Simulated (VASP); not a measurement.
# ScCu2H2 (I4/mmm) in VASP: single point with r2SCAN

Aim: the single point of ScCu2H2 with r2SCAN.

Program: VASP 6.6.1. These are calculated values, not measurements. Logs are shortened: lines on timing, memory, paths and dates and some standing lists are left out, and cuts for length are marked.

**1. The cell of the first run**

It takes space group I4/mmm (No. 139, tetragonal). Conventional cell: a = 3.562 Å, b = 3.562 Å, c = 7.915 Å, α = 90.00°, β = 90.00°, γ = 90.00°. Sc (site symmetry 4/mmm) has 8 H at 2.66 Å and 10 Cu at 2.71 to 2.81 Å and 4 Sc at 3.56 Å within 3.6 Å. Within 2.6 Å of Cu (site symmetry 4mm) lie 4 H at 1.93 Å and 1 Cu at 2.49 Å. H (site symmetry -4m2) has 4 Cu at 1.93 Å and 4 H at 2.52 Å and 4 Sc at 2.66 Å within 2.7 Å.

**2. Single point, r2SCAN**

POSCAR reads:

```
ScCu2H2
1.0
   -1.7810924657      1.7810924657      3.9572607362
    1.7810924657     -1.7810924657      3.9572607362
    1.7810924657      1.7810924657     -3.9572607362
Sc Cu H
1 2 2
Direct
    1.0000000000      1.0000000000      0.0000000000
    0.6573666565      0.6573666565      0.0000000000
    0.3426333435      0.3426333435      1.0000000000
    0.2500000000      0.7500000000      0.5000000000
    0.7500000000      0.2500000000      0.5000000000
```

INCAR.step1 reads:

```
SYSTEM = ScCu2H2
PREC = Accurate
ENCUT = 520
ISMEAR = 0
SIGMA = 0.1
LREAL = .False.
LASPH = .True.
NELM = 80
NBANDS = 26
GGA = PE
ALGO = Normal
EDIFF = 1E-4
LWAVE = .True.
LCHARG = .False.
```

INCAR.step2 reads:

```
SYSTEM = ScCu2H2
PREC = Accurate
ENCUT = 520
EDIFF = 1E-7
ISMEAR = 0
SIGMA = 0.1
LREAL = .False.
LASPH = .True.
NELM = 80
ALGO = Normal
ISIF = 2
LWAVE = .False.
LCHARG = .False.
METAGGA = R2SCAN
LMIXTAU = .True.
NBANDS = 26
ISTART = 1
```

KPOINTS reads:

```
regular mesh
0
Gamma
  12 12 12
  0 0 0
```

Potentials or basis: VASP PAW PBE potentials, release 64 (Sc_sv, Cu, H).

Launch:

```
$ cat potpaw_PBE.64/Sc_sv/POTCAR potpaw_PBE.64/Cu/POTCAR potpaw_PBE.64/H/POTCAR > POTCAR
$ cp INCAR.step1 INCAR
$ mpirun -np 1 vasp_std > vasp.out
$ cp INCAR.step2 INCAR
$ mpirun -np 1 vasp_std > vasp.out
```

OUTCAR:

```text
SYSTEM = ScCu2H2
   PREC = Accurate
   ENCUT = 520
   EDIFF = 1E-7
   ISMEAR = 0
   LREAL = .False.
   LASPH = .True.
   NELM = 80
   ISIF = 2
   METAGGA = R2SCAN
   ISTART = 1

 ion  position               nearest neighbor table
   1  0.000  0.000  0.000-   2 2.71   3 2.71   2 2.81   3 2.81   2 2.81   2 2.81   2 2.81   3 2.81
                             3 2.81   3 2.81
   2  0.657  0.657  0.000-   3 2.49   1 2.71   1 2.81   1 2.81   1 2.81   1 2.81
   3  0.343  0.343  0.000-   2 2.49   1 2.71   1 2.81   1 2.81   1 2.81   1 2.81
   4  0.250  0.750  0.500-
   5  0.750  0.250  0.500-

  LATTYP: Found a body centered tetragonal cell.
 ALAT       =     3.5621849314
 C/A-ratio  =     2.2218165606

  Lattice vectors:

 A1 = (  -1.7810924657,   1.7810924657,   3.9572607362)
 A2 = (   1.7810924657,  -1.7810924657,   3.9572607362)
 A3 = (   1.7810924657,   1.7810924657,  -3.9572607362)

Analysis of symmetry for initial positions (statically):
=====================================================================
 Subroutine PRICEL returns:
 Original cell was already a primitive cell.

 Routine SETGRP: Setting up the symmetry group for a
 body centered tetragonal supercell.

 Subroutine GETGRP returns: Found 16 space group operations
 (whereof 16 operations were pure point group operations)
 out of a pool of 16 trial point group operations.

The static configuration has the point symmetry D_4h.

Analysis of symmetry for dynamics (positions and initial velocities):
=====================================================================
 Subroutine PRICEL returns:
 Original cell was already a primitive cell.

 Routine SETGRP: Setting up the symmetry group for a
 body centered tetragonal supercell.

 Subroutine GETGRP returns: Found 16 space group operations
 (whereof 16 operations were pure point group operations)
 out of a pool of 16 trial point group operations.

The dynamic configuration has the point symmetry D_4h.

 Subroutine INISYM returns: Found 16 space group operations
 (whereof 16 operations are pure point group operations),
 and found     1 'primitive' translations

----------------------------------------------------------------------------------------

                                     Primitive cell

  volume of cell :      50.2143

  direct lattice vectors                    reciprocal lattice vectors
    -1.781092466  1.781092466  3.957260736     0.000000000  0.280726582  0.126350027
[... 93 lines left out ...]
   LREAL  =      F    real-space projection
   EDIFFG = 0.1E-05   stopping-criterion for IOM
   NSW    =      0    number of steps for IOM
   IBRION =     -1    ionic relax: 0-MD 1-quasi-New 2-CG
   NFREE  =      0    steps in history (QN), initial steepest desc. (CG)
   ISIF   =      2    stress and relaxation
   ISYM   =      2    0-nonsym 1-usesym 2-fastsym
   POTIM  = 0.5000    time-step for ionic-motion
   TEBEG  =    0.0;   TEEND  =   0.0 temperature during run
   PSTRESS=    0.0 pullay stress
   NELECT =      35.0000    total number of electrons
   NUPDOWN=      -1.0000    fix difference up-down
   EMIN   =  10.00;   EMAX   =-10.00  energy-range for DOS
   EFERMI =   0.00;   METHOD = LEGACY
   ISMEAR =     0;   SIGMA  =   0.10  broadening in eV -4-tet -1-fermi 0-gaus
   EFERMI_NEDOS =   21; number of points for ismear=-14 and -15
   IALGO  =     38    algorithm
   IMIX   =      4    mixing-type and parameters
     AMIX     =   0.40;   BMIX     =  1.00
     AMIX_MAG =   1.60;   BMIX_MAG =  1.00
  volume/ion in A,a.u.               =      10.04        67.77
  Fermi-wavevector in a.u.,A,eV,Ry     =   1.451515  2.742966 28.666074  2.106897
  Thomas-Fermi vector in A             =   2.569004
   LORBIT       =      0    0 simple, 1 ext, 2 COOP (PROOUT), +10 PAW based schemes
   METAGGA = R2SCAN    functional components
   LHFCALC =     F    Hartree Fock is set to
   AEXX    =    0.0000 exact exchange contribution
   IVDW    =     0    specifies the selected vdW correction
   LEPSILON=     F    determine dielectric tensor
   LRPA    =     F    only Hartree local field effects (RPA)
 non-spin polarized calculation
 Gauss-broadening in eV      SIGMA  =   0.10
  energy-cutoff  :      520.00
  volume of cell :       50.21
 maximum number of plane-waves:      1371
   NGX = 17   NGY = 17   NGZ = 17

 number of electron      35.0000000 magnetization

 Free energy of the ion-electron system (eV)
  ---------------------------------------------------
  ext. energy  EPLUGINS =         0.00000000
  ---------------------------------------------------
  free energy    TOTEN  =       -39.70847298 eV

  energy without entropy =      -39.69775115  energy(sigma->0) =      -39.70311206

 E-fermi :   7.0067     XC(G=0): -12.4871

 val. band max:        7.0056336144   @ k =  -0.1667   0.3333   0.1667
 cond. band min:       7.0125004695   @ k =  -0.2500  -0.3333   0.0833
 fundamental gap:      0.0068668550
 Fermi energy:         7.0067419849

 k-point     1 :       0.0000    0.0000    0.0000
  band No.  band energies     occupation
      1     -45.4480      2.00000
      2     -23.1804      2.00000
      3     -23.0767      2.00000
      4     -23.0767      2.00000
      5      -4.5941      2.00000
      6       0.1664      2.00000
[... 685 lines left out ...]
     25      12.8742      0.00000
     26      15.0493      0.00000

 [... further k-points ...]

------------------------ aborting loop because EDIFF is reached ----------------------------------------

  FORCE on cell =-STRESS in cart. coord.  units (eV):
  Direction    XX          YY          ZZ          XY          YZ          ZX
  --------------------------------------------------------------------------------------
  -------------------------------------------------------------------------------------
  Total        0.1136408      0.1136408      0.1460763      0.0000000     -0.0000000      0.0000000
  in kB        3.6259112      3.6259112      4.6608229      0.0000000     -0.0000000      0.0000000
  external PRESSURE =       3.9708818 kB  Pullay stress =       0.0000000 kB

 VOLUME and BASIS-vectors are now :
 -----------------------------------------------------------------------------
  energy-cutoff  :      520.00
  volume of cell :       50.21
      direct lattice vectors                 reciprocal lattice vectors
    -1.781092466  1.781092466  3.957260736     0.000000000  0.280726582  0.126350027
     1.781092466 -1.781092466  3.957260736     0.280726582  0.000000000  0.126350027
     1.781092466  1.781092466 -3.957260736     0.280726582  0.280726582  0.000000000

 POSITION                                       TOTAL-FORCE (eV/Angst)
 -----------------------------------------------------------------------------------
      0.00000      0.00000      0.00000         0.000000      0.000000     -0.000000
      0.00000      0.00000      5.20274         0.000000      0.000000     -0.012948
      0.00000      0.00000      2.71178        -0.000000     -0.000000      0.012948
      1.78109      0.00000      1.97863         0.000000      0.000000      0.000000
      0.00000      1.78109      1.97863         0.000000      0.000000      0.000000
 -----------------------------------------------------------------------------------
    total drift:                                0.000000     -0.000000      0.000000

  FREE ENERGIE OF THE ION-ELECTRON SYSTEM (eV)
  ---------------------------------------------------
  free  energy   TOTEN  =       -39.7084729750 eV

  energy  without entropy=      -39.6977511496  energy(sigma->0) =      -39.70311206
```

It took 25 min on 1 thread of Oxide Virtual Turin-like, shared host; peak memory 0.34 GiB.

What came out:

```
Free energy            : -39.7085 eV
Pressure               : 0.4 GPa
Largest force          : 0.013 eV/Å
Band gap on the k mesh : zero (an odd number of electrons rules out a gap without spin polarisation)
```

Forces in eV/Å, atoms in the order of the input:
```
Sc   0.000  0.000  0.000
Cu   0.000  0.000 -0.013
Cu   0.000  0.000  0.013
H    0.000  0.000  0.000
H    0.000  0.000  0.000
```

Stress tensor (GPa, compression positive):
```
0.36 0.00 0.00
0.00 0.36 0.00
0.00 0.00 0.47
```

Caveat: the PAW data sets were made with another functional, which shifts forces and pressure a little.
